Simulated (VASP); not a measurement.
# MnSe (F-43m) in VASP: further runs

The runs below take MnSe through single point, relaxation of cell and atoms, with r2SCAN+U.

Everything below comes from runs of VASP 6.6.1. Logs are shortened: lines on timing, memory, paths and dates and some standing lists are left out, and cuts for length are marked.

## Step 1: The cell of the first run

It takes space group F-43m (No. 216, cubic). The conventional cell has a = 6.037 Å, b = 6.037 Å, c = 6.037 Å, α = 90.00°, β = 90.00°, γ = 90.00°. Mn (site symmetry -43m) has 4 Se at 2.61 Å within 3.4 Å. Se (site symmetry -43m) has 4 Mn at 2.61 Å within 3.4 Å.

## Step 2: Single point, r2SCAN+U, collinear spin, ferromagnetic start

POSCAR

```
MnSe
1.0
    0.0000000000      3.0183355246      3.0183355246
    3.0183355246      0.0000000000      3.0183355246
    3.0183355246      3.0183355246      0.0000000000
Mn Se
1 1
Direct
    0.0000000000      0.0000000000      0.0000000000
    0.2500000000      0.2500000000      0.2500000000
```

INCAR.step1

```
SYSTEM = MnSe
PREC = Accurate
ENCUT = 520
ISMEAR = -1
SIGMA = 0.05
LREAL = .FALSE.
LASPH = .TRUE.
NELM = 150
ISPIN = 2
MAGMOM = 4 0
LMAXMIX = 4
LDAU = .TRUE.
LDAUTYPE = 2
LDAUL = 2 -1
LDAUU = 6 0
LDAUJ = 0 0
NBANDS = 20
GGA = PE
ALGO = Normal
EDIFF = 1E-4
LWAVE = .TRUE.
LCHARG = .FALSE.
```

INCAR.step2

```
SYSTEM = MnSe
PREC = Accurate
ENCUT = 520
EDIFF = 1E-6
ISMEAR = -1
SIGMA = 0.05
LREAL = .FALSE.
LASPH = .TRUE.
NELM = 150
ALGO = Normal
ISIF = 2
LWAVE = .FALSE.
LCHARG = .FALSE.
ISPIN = 2
MAGMOM = 4 0
LORBIT = 11
LMAXMIX = 4
LDAU = .TRUE.
LDAUTYPE = 2
LDAUL = 2 -1
LDAUU = 6 0
LDAUJ = 0 0
LDAUPRINT = 1
METAGGA = R2SCAN
LMIXTAU = .TRUE.
NBANDS = 20
ISTART = 1
```

KPOINTS

```
Automatic mesh
0
G
  7 7 7
  0 0 0
```

Potentials or basis: VASP PAW PBE potentials, release 64 (Mn_pv, Se).

Command:

```
$ cat potpaw_PBE.64/Mn_pv/POTCAR potpaw_PBE.64/Se/POTCAR > POTCAR
$ cp INCAR.step1 INCAR
$ mpirun -np 1 vasp_std > vasp.out
$ cp INCAR.step2 INCAR
$ mpirun -np 1 vasp_std > vasp.out
```

OUTCAR:

```text
SYSTEM = MnSe
   PREC = Accurate
   ENCUT = 520
   EDIFF = 1E-6
   ISMEAR = -1
   LREAL = .FALSE.
   LASPH = .TRUE.
   NELM = 150
   ISIF = 2
   ISPIN = 2
   LORBIT = 11
   METAGGA = R2SCAN
   ISTART = 1

 ion  position               nearest neighbor table
   1  0.000  0.000  0.000-   2 2.61   2 2.61   2 2.61   2 2.61
   2  0.250  0.250  0.250-   1 2.61   1 2.61   1 2.61   1 2.61

  LATTYP: Found a face centered cubic cell.
 ALAT       =     6.0366710492

  Lattice vectors:

 A1 = (   0.0000000000,   3.0183355246,   3.0183355246)
 A2 = (   3.0183355246,   0.0000000000,   3.0183355246)
 A3 = (   3.0183355246,   3.0183355246,   0.0000000000)

Analysis of symmetry for initial positions (statically):
=====================================================================
 Subroutine PRICEL returns:
 Original cell was already a primitive cell.

 Routine SETGRP: Setting up the symmetry group for a
 face centered cubic supercell.

 Subroutine GETGRP returns: Found 24 space group operations
 (whereof 24 operations were pure point group operations)
 out of a pool of 48 trial point group operations.

The static configuration has the point symmetry T_d .

Analysis of symmetry for dynamics (positions and initial velocities):
=====================================================================
 Subroutine PRICEL returns:
 Original cell was already a primitive cell.

 Routine SETGRP: Setting up the symmetry group for a
 face centered cubic supercell.

 Subroutine GETGRP returns: Found 24 space group operations
 (whereof 24 operations were pure point group operations)
 out of a pool of 48 trial point group operations.

The dynamic configuration has the point symmetry T_d .

Analysis of structural, dynamic, and magnetic symmetry:
=====================================================================
 Subroutine PRICEL returns:
 Original cell was already a primitive cell.

 Routine SETGRP: Setting up the symmetry group for a
 face centered cubic supercell.

 Subroutine GETGRP returns: Found 24 space group operations
 (whereof 24 operations were pure point group operations)
 out of a pool of 48 trial point group operations.

The overall configuration has the point symmetry T_d .

[... 161 lines left out ...]
  o =  0.9452  v =  0.0000 -0.0000  0.9934 -0.0000  0.1149  0.0000  0.0000  0.0000  0.0000  0.0000      0.0000  0.0000  0.0000  0.0000  0.0000  0.0000  0.0000  0.0000  0.0000  0.0000
  o =  0.9452  v =  0.0000  0.0000 -0.1149  0.0000  0.9934  0.0000  0.0000  0.0000  0.0000  0.0000      0.0000  0.0000  0.0000  0.0000  0.0000  0.0000  0.0000  0.0000  0.0000  0.0000
  o =  0.9514  v =  1.0000  0.0000  0.0000  0.0000  0.0000  0.0000  0.0000  0.0000  0.0000  0.0000      0.0000  0.0000  0.0000  0.0000  0.0000  0.0000  0.0000  0.0000  0.0000  0.0000
  o =  0.9514  v =  0.0000 -0.0196 -0.0000 -0.9998  0.0000  0.0000  0.0000  0.0000  0.0000  0.0000      0.0000  0.0000  0.0000  0.0000  0.0000  0.0000  0.0000  0.0000  0.0000  0.0000
  o =  0.9514  v =  0.0000  0.9998  0.0000 -0.0196  0.0000  0.0000  0.0000  0.0000  0.0000  0.0000      0.0000  0.0000  0.0000  0.0000  0.0000  0.0000  0.0000  0.0000  0.0000  0.0000

 number of electron      18.9999996 magnetization       4.9999998

 Free energy of the ion-electron system (eV)
  ---------------------------------------------------
  ext. energy  EPLUGINS =         0.00000000
  ---------------------------------------------------
  free energy    TOTEN  =       -29.54044752 eV

  energy without entropy =      -29.54044752  energy(sigma->0) =      -29.54044752

 E-fermi :   2.8332     XC(G=0):  -9.1152

 val. band max:        2.0939674100   @ k =   0.0000   0.0000   0.0000
 cond. band min:       3.5048738360   @ k =   0.0000   0.0000   0.0000
 fundamental gap:      1.4109064260
 Fermi energy:         2.8332020743

 spin component 1

 k-point     1 :       0.0000    0.0000    0.0000
  band No.  band energies     occupation
      1     -50.6274      1.00000
      2     -50.6274      1.00000
      3     -50.6273      1.00000
      4     -10.9402      1.00000
      5      -4.1578      1.00000
      6      -4.1578      1.00000
[... 436 lines left out ...]
      6      -3.8636      1.00000
[... 12 lines left out ...]
     19      16.3406      0.00000
     20      16.6761      0.00000
 Fermi energy:         2.8332020743

 spin component 2

 k-point     1 :       0.0000    0.0000    0.0000
  band No.  band energies     occupation
      1     -44.0869      1.00000
      2     -44.0868      1.00000
      3     -44.0868      1.00000
      4     -10.8690      1.00000
      5       0.5935      1.00000
      6       0.5935      1.00000
[... 449 lines left out ...]
     19      17.2754      0.00000
     20      17.5386      0.00000

------------------------ aborting loop because EDIFF is reached ----------------------------------------

  FORCE on cell =-STRESS in cart. coord.  units (eV):
  Direction    XX          YY          ZZ          XY          YZ          ZX
  --------------------------------------------------------------------------------------
  -------------------------------------------------------------------------------------
  Total        0.0657842      0.0657842      0.0657842      0.0000000      0.0000000     -0.0000000
  in kB        1.9164607      1.9164607      1.9164607      0.0000000      0.0000000     -0.0000000
  external PRESSURE =       1.9164607 kB  Pullay stress =       0.0000000 kB

 VOLUME and BASIS-vectors are now :
 -----------------------------------------------------------------------------
  energy-cutoff  :      520.00
  volume of cell :       55.00
      direct lattice vectors                 reciprocal lattice vectors
     0.000000000  3.018335525  3.018335525    -0.165654214  0.165654214  0.165654214
     3.018335525  0.000000000  3.018335525     0.165654214 -0.165654214  0.165654214
     3.018335525  3.018335525  0.000000000     0.165654214  0.165654214 -0.165654214

 POSITION                                       TOTAL-FORCE (eV/Angst)
 -----------------------------------------------------------------------------------
      0.00000      0.00000      0.00000        -0.000000     -0.000000     -0.000000
      1.50917      1.50917      1.50917         0.000000      0.000000      0.000000
 -----------------------------------------------------------------------------------
    total drift:                               -0.000006     -0.000006     -0.000006

  FREE ENERGIE OF THE ION-ELECTRON SYSTEM (eV)
  ---------------------------------------------------
  free  energy   TOTEN  =       -29.5404475227 eV

  energy  without entropy=      -29.5404475162  energy(sigma->0) =      -29.54044752

 total charge

# of ion       s       p       d       tot
------------------------------------------
    1        0.258   6.170   4.842  11.270
    2        1.426   2.526   0.015   3.966
--------------------------------------------------
tot          1.683   8.696   4.858  15.237

 magnetization (x)

# of ion       s       p       d       tot
------------------------------------------
    1        0.052   0.048   4.622   4.722
    2        0.006  -0.039   0.009  -0.024
--------------------------------------------------
tot          0.058   0.009   4.631   4.698
```

OSZICAR.step1:

```text
N       E                     dE             d eps       ncg     rms          rms(c)
DAV:   1     0.140499017638E+03    0.14050E+03   -0.10212E+04  1688   0.889E+02
DAV:   2    -0.265503203579E+01   -0.14315E+03   -0.13474E+03  1676   0.249E+02
DAV:   3    -0.980407231945E+01   -0.71490E+01   -0.70954E+01  1888   0.617E+01
DAV:   4    -0.988611544259E+01   -0.82043E-01   -0.82021E-01  1792   0.681E+00
DAV:   5    -0.988737036930E+01   -0.12549E-02   -0.12549E-02  1808   0.856E-01    0.951E+00
DAV:   6    -0.110370163929E+02   -0.11496E+01   -0.65596E+00  1740   0.279E+01    0.101E+01
DAV:   7    -0.115592122610E+02   -0.52220E+00   -0.75164E-01  1748   0.711E+00    0.569E+00
DAV:   8    -0.116637846628E+02   -0.10457E+00   -0.84116E-02  1744   0.286E+00    0.301E+00
DAV:   9    -0.116735823546E+02   -0.97977E-02   -0.20774E-02  1720   0.121E+00    0.433E-01
DAV:  10    -0.116733002533E+02    0.28210E-03   -0.36808E-03  1780   0.561E-01    0.205E-01
DAV:  11    -0.116754324131E+02   -0.21322E-02   -0.67695E-04  1712   0.294E-01    0.767E-02
DAV:  12    -0.116755718479E+02   -0.13943E-03   -0.21269E-04  1728   0.130E-01    0.566E-02
DAV:  13    -0.116756052400E+02   -0.33392E-04   -0.20376E-05  1000   0.419E-02
   1 F= -.11675605E+02 E0= -.11675605E+02  d E =-.469271E-06  mag=     4.9998
```

It took 1.8 min on 1 thread of Intel Xeon 6975P-C, shared host; peak memory 0.23 GiB.

What came out:

```
Free energy                                           : -29.5404 eV
Pressure                                              : 0.2 GPa
Band gap on the k mesh                                : 1.41 eV
Net moment                                            : 5.00 μB per cell
Site moments                                          : Mn +4.72; Se -0.02 μB
Valence electrons inside the program's atomic spheres : Mn 11.27; Se 3.97
```

Eigenvalues of the final occupation matrices:
```
    site  spin  trace               eigenvalues
site 1 d     1   4.74  0.95 0.95 0.95 0.95 0.95
site 1 d     2   0.11  0.01 0.01 0.03 0.03 0.03
```

Caveat: the PAW data sets were made with another functional, which shifts forces and pressure a little; a cell with one magnetic atom can't hold antiferromagnetic order, which such compounds often take.

## Step 3: Relaxation of cell and atoms, r2SCAN+U, collinear spin, ferromagnetic start

This run uses another cell than the first one, of 24.64 Å³/atom.

POSCAR

```
MnSe
1.0
    0.0000000000      2.9100000000      2.9100000000
    2.9100000000      0.0000000000      2.9100000000
    2.9100000000      2.9100000000      0.0000000000
Mn Se
1 1
Direct
    0.0000000000      0.0000000000      0.0000000000
    0.2500000000      0.2500000000      0.2500000000
```

INCAR.step1

```
ALGO     = Normal         # electronic algorithm
EDIFF    = 1E-4           # SCF threshold, eV
ENCUT    = 600            # plane-wave cutoff, eV
GGA      = PE             # functional
ISMEAR   = -1             # smearing method
ISPIN    = 2              # spin polarisation
LASPH    = True           # aspherical terms in the spheres
LCHARG   = False          # write CHGCAR
LDAU     = True           # DFT+U
LDAUJ    = 0 0          
LDAUL    = 2 -1           # shell
LDAUTYPE = 2            
LDAUU    = 6 0            # U, eV
LMAXMIX  = 4              # l up to which the mixer works
LREAL    = False          # projectors in reciprocal space
LWAVE    = True           # write WAVECAR
MAGMOM   = 4 0            # initial moments
NELM     = 150            # most SCF steps
PREC     = Accurate       # precision mode
SIGMA    = 0.05           # smearing width, eV
```

INCAR.step2

```
ALGO     = Normal         # electronic algorithm
EDIFF    = 1E-6           # SCF threshold, eV
EDIFFG   = -0.03          # ionic threshold
ENCUT    = 600            # plane-wave cutoff, eV
IBRION   = 2              # ionic algorithm
ISIF     = 3              # what is computed and relaxed
ISMEAR   = -1             # smearing method
ISPIN    = 2              # spin polarisation
ISTART   = 1            
LASPH    = True           # aspherical terms in the spheres
LCHARG   = False          # write CHGCAR
LDAU     = True           # DFT+U
LDAUJ    = 0 0          
LDAUL    = 2 -1           # shell
LDAUPRINT= 1            
LDAUTYPE = 2            
LDAUU    = 6 0            # U, eV
LMAXMIX  = 4              # l up to which the mixer works
LMIXTAU  = True         
LORBIT   = 11             # projections on sites
LREAL    = False          # projectors in reciprocal space
LWAVE    = False          # write WAVECAR
MAGMOM   = 4 0            # initial moments
METAGGA  = R2SCAN         # meta-GGA
NELM     = 150            # most SCF steps
NSW      = 80             # ionic steps
PREC     = Accurate       # precision mode
SIGMA    = 0.05           # smearing width, eV
```

KPOINTS

```
k-points
0
Gamma
  7 7 7
```

Potentials or basis: VASP PAW PBE potentials, release 64 (Mn_pv, Se).

Command:

```
$ cat potpaw_PBE.64/Mn_pv/POTCAR potpaw_PBE.64/Se/POTCAR > POTCAR
$ cp INCAR.step1 INCAR
$ mpirun -np 1 vasp_std > vasp.out
$ cp INCAR.step2 INCAR
$ mpirun -np 1 vasp_std > vasp.out
```

OUTCAR:

```text
EDIFF = 1E-6
   EDIFFG = -0.03
   ENCUT = 600
   IBRION = 2
   ISIF = 3
   ISMEAR = -1
   ISPIN = 2
   ISTART = 1
   LASPH = True
   LORBIT = 11
   LREAL = False
   METAGGA = R2SCAN
   NELM = 150
   NSW = 80
   PREC = Accurate

 ion  position               nearest neighbor table
   1  0.000  0.000  0.000-   2 2.52   2 2.52   2 2.52   2 2.52
   2  0.250  0.250  0.250-   1 2.52   1 2.52   1 2.52   1 2.52

  LATTYP: Found a face centered cubic cell.
 ALAT       =     5.8200000000

  Lattice vectors:

 A1 = (   0.0000000000,   2.9100000000,   2.9100000000)
 A2 = (   2.9100000000,   0.0000000000,   2.9100000000)
 A3 = (   2.9100000000,   2.9100000000,   0.0000000000)

Analysis of symmetry for initial positions (statically):
=====================================================================
 Subroutine PRICEL returns:
 Original cell was already a primitive cell.

 Routine SETGRP: Setting up the symmetry group for a
 face centered cubic supercell.

 Subroutine GETGRP returns: Found 24 space group operations
 (whereof 24 operations were pure point group operations)
 out of a pool of 48 trial point group operations.

The static configuration has the point symmetry T_d .

Analysis of symmetry for dynamics (positions and initial velocities):
=====================================================================
 Subroutine PRICEL returns:
 Original cell was already a primitive cell.

 Routine SETGRP: Setting up the symmetry group for a
 face centered cubic supercell.

 Subroutine GETGRP returns: Found 24 space group operations
 (whereof 24 operations were pure point group operations)
 out of a pool of 48 trial point group operations.

[... 281 lines left out ...]
 fundamental gap:      1.4077619165
 Fermi energy:         2.8159716101

 spin component 1

 k-point     1 :       0.0000    0.0000    0.0000
  band No.  band energies     occupation
      1     -50.6421      1.00000
      2     -50.6421      1.00000
      3     -50.6419      1.00000
      4     -10.9453      1.00000
      5      -4.1693      1.00000
      6      -4.1693      1.00000
      7      -4.1693      1.00000
      8      -3.6040      1.00000
      9      -3.6040      1.00000
     10       2.0789      1.00000
     11       2.0789      1.00000
     12       2.0789      1.00000
[... 330 lines left out ...]
      1     -50.6429      1.00000
      2     -50.6426      1.00000
      3     -50.6423      1.00000
      4     -10.3598      1.00000
      5      -3.9678      1.00000
      6      -3.8765      1.00000
      7      -3.6718      1.00000
      8      -3.6103      1.00000
      9      -3.2766      1.00000
     10      -1.6237      1.00000
     11      -0.4851      1.00000
     12       0.2461      1.00000
     13       6.8527      0.00000
     14       8.0419      0.00000
     15       9.3296      0.00000
 Fermi energy:         2.8159716101

 spin component 2

 k-point     1 :       0.0000    0.0000    0.0000
  band No.  band energies     occupation
      1     -44.1011      1.00000
      2     -44.1011      1.00000
      3     -44.1010      1.00000
      4     -10.8750      1.00000
      5       0.5842      1.00000
      6       0.5843      1.00000
      7       0.5843      1.00000
      8       4.6595      0.00000
      9       6.9896      0.00000
     10       6.9896      0.00000
     11       8.6788      0.00000
     12       8.6789      0.00000
[... 372 lines left out ...]
  FREE ENERGIE OF THE ION-ELECTRON SYSTEM (eV)
  ---------------------------------------------------
  free  energy   TOTEN  =       -29.5402748890 eV

  energy  without entropy=      -29.5402748822  energy(sigma->0) =      -29.54027489

 reached required accuracy - stopping structural energy minimisation

 total charge

# of ion       s       p       d       tot
------------------------------------------
    1        0.258   6.170   4.842  11.269
    2        1.426   2.525   0.015   3.966
--------------------------------------------------
tot          1.683   8.694   4.857  15.235

 magnetization (x)

# of ion       s       p       d       tot
------------------------------------------
    1        0.052   0.048   4.623   4.723
    2        0.006  -0.040   0.009  -0.025
--------------------------------------------------
tot          0.058   0.008   4.631   4.698
```

OSZICAR.step1:

```text
N       E                     dE             d eps       ncg     rms          rms(c)
DAV:   1     0.146666784589E+03    0.14667E+03   -0.11405E+04  1240   0.134E+03
DAV:   2    -0.303812221702E+01   -0.14970E+03   -0.14404E+03  1284   0.326E+02
DAV:   3    -0.969722683345E+01   -0.66591E+01   -0.66202E+01  1522   0.766E+01
DAV:   4    -0.977600470936E+01   -0.78778E-01   -0.78770E-01  1382   0.862E+00
DAV:   5    -0.977723366064E+01   -0.12290E-02   -0.12289E-02  1579   0.111E+00    0.102E+01
DAV:   6    -0.109031175061E+02   -0.11259E+01   -0.97382E+00  1208   0.379E+01    0.104E+01
DAV:   7    -0.114027080463E+02   -0.49959E+00   -0.10640E+00  1284   0.103E+01    0.600E+00
DAV:   8    -0.115134528549E+02   -0.11074E+00   -0.10551E-01  1312   0.426E+00    0.329E+00
DAV:   9    -0.115312622175E+02   -0.17809E-01   -0.23596E-02  1291   0.176E+00    0.413E-01
DAV:  10    -0.115299890869E+02    0.12731E-02   -0.50248E-03  1270   0.873E-01    0.205E-01
DAV:  11    -0.115319580417E+02   -0.19690E-02   -0.83255E-04  1312   0.409E-01    0.763E-02
DAV:  12    -0.115321157336E+02   -0.15769E-03   -0.25472E-04  1235   0.190E-01    0.559E-02
DAV:  13    -0.115321484051E+02   -0.32671E-04   -0.31837E-05   786   0.509E-02
   1 F= -.11532148E+02 E0= -.11532148E+02  d E =-.953905E-07  mag=     5.0000
```

It took 5.9 min on 1 thread of Intel Xeon 6975P-C, shared host; peak memory 0.29 GiB.

What came out:

- Free energy: -29.5403 eV
- Relaxed volume: 27.54 Å³/atom
- Relaxed cell: a = 4.271 Å, b = 4.271 Å, c = 4.271 Å, α = 60.00°, β = 60.00°, γ = 60.00°
- Space group after relaxing (to 0.1 Å): F-43m (No. 216)
- Energy gained by relaxing: 58.7 meV/atom
- Ionic steps: 3
- Pressure after relaxing: 0.1 GPa
- Band gap on the k mesh: 1.41 eV
- Net moment: 5.00 μB per cell
- Site moments: Mn +4.72; Se -0.03 μB
- Valence electrons inside the program's atomic spheres: Mn 11.27; Se 3.97

Step by step:
| step | energy change (eV) | largest force (eV/Å) | pressure (GPa) | volume (Å³) |
| --- | --- | --- | --- | --- |
| 1 | 0.0000 | 0.0000 | 7.15 | 49.28 |
| 2 | -0.1020 | 0.0000 | -1.95 | 57.55 |
| 3 | -0.1174 | 0.0000 | 0.06 | 55.09 |

Final structure:
```cif
data_structure
_symmetry_space_group_name_H-M 'P 1'
_symmetry_Int_Tables_number 1
_cell_length_a 4.2709
_cell_length_b 4.2709
_cell_length_c 4.2709
_cell_angle_alpha 60.000
_cell_angle_beta 60.000
_cell_angle_gamma 60.000
_cell_volume 55.09
loop_
_atom_site_label
_atom_site_type_symbol
_atom_site_fract_x
_atom_site_fract_y
_atom_site_fract_z
_atom_site_occupancy
Mn1 Mn 0.00000 0.00000 0.00000 1
Se1 Se 0.25000 0.25000 0.25000 1
```

Levels at points of the mesh, in eV from the valence-band top:
Spin up:
```tsv
k point	band 8	band 9	band 10	band 11	band 12	band 13	band 14	band 15
(0.00, 0.00, 0.00)	-5.68	-5.68	0.00	0.00	0.00	1.41	6.39	6.39
```
Spin down:
```tsv
k point	band 3	band 4	band 5	band 6	band 7	band 8	band 9	band 10	band 11	band 12
(0.00, 0.00, 0.00)	-46.18	-12.95	-1.49	-1.49	-1.49	2.58	4.91	4.91	6.60	6.60
```

Eigenvalues of the final occupation matrices:
```csv
site,spin,trace,eigenvalues
site 1 d,1,4.75,0.95 0.95 0.95 0.95 0.95
site 1 d,2,0.11,0.01 0.01 0.03 0.03 0.03
```

Caveat: the PAW data sets were made with another functional, which shifts forces and pressure a little; a cell with one magnetic atom can't hold antiferromagnetic order, which such compounds often take.
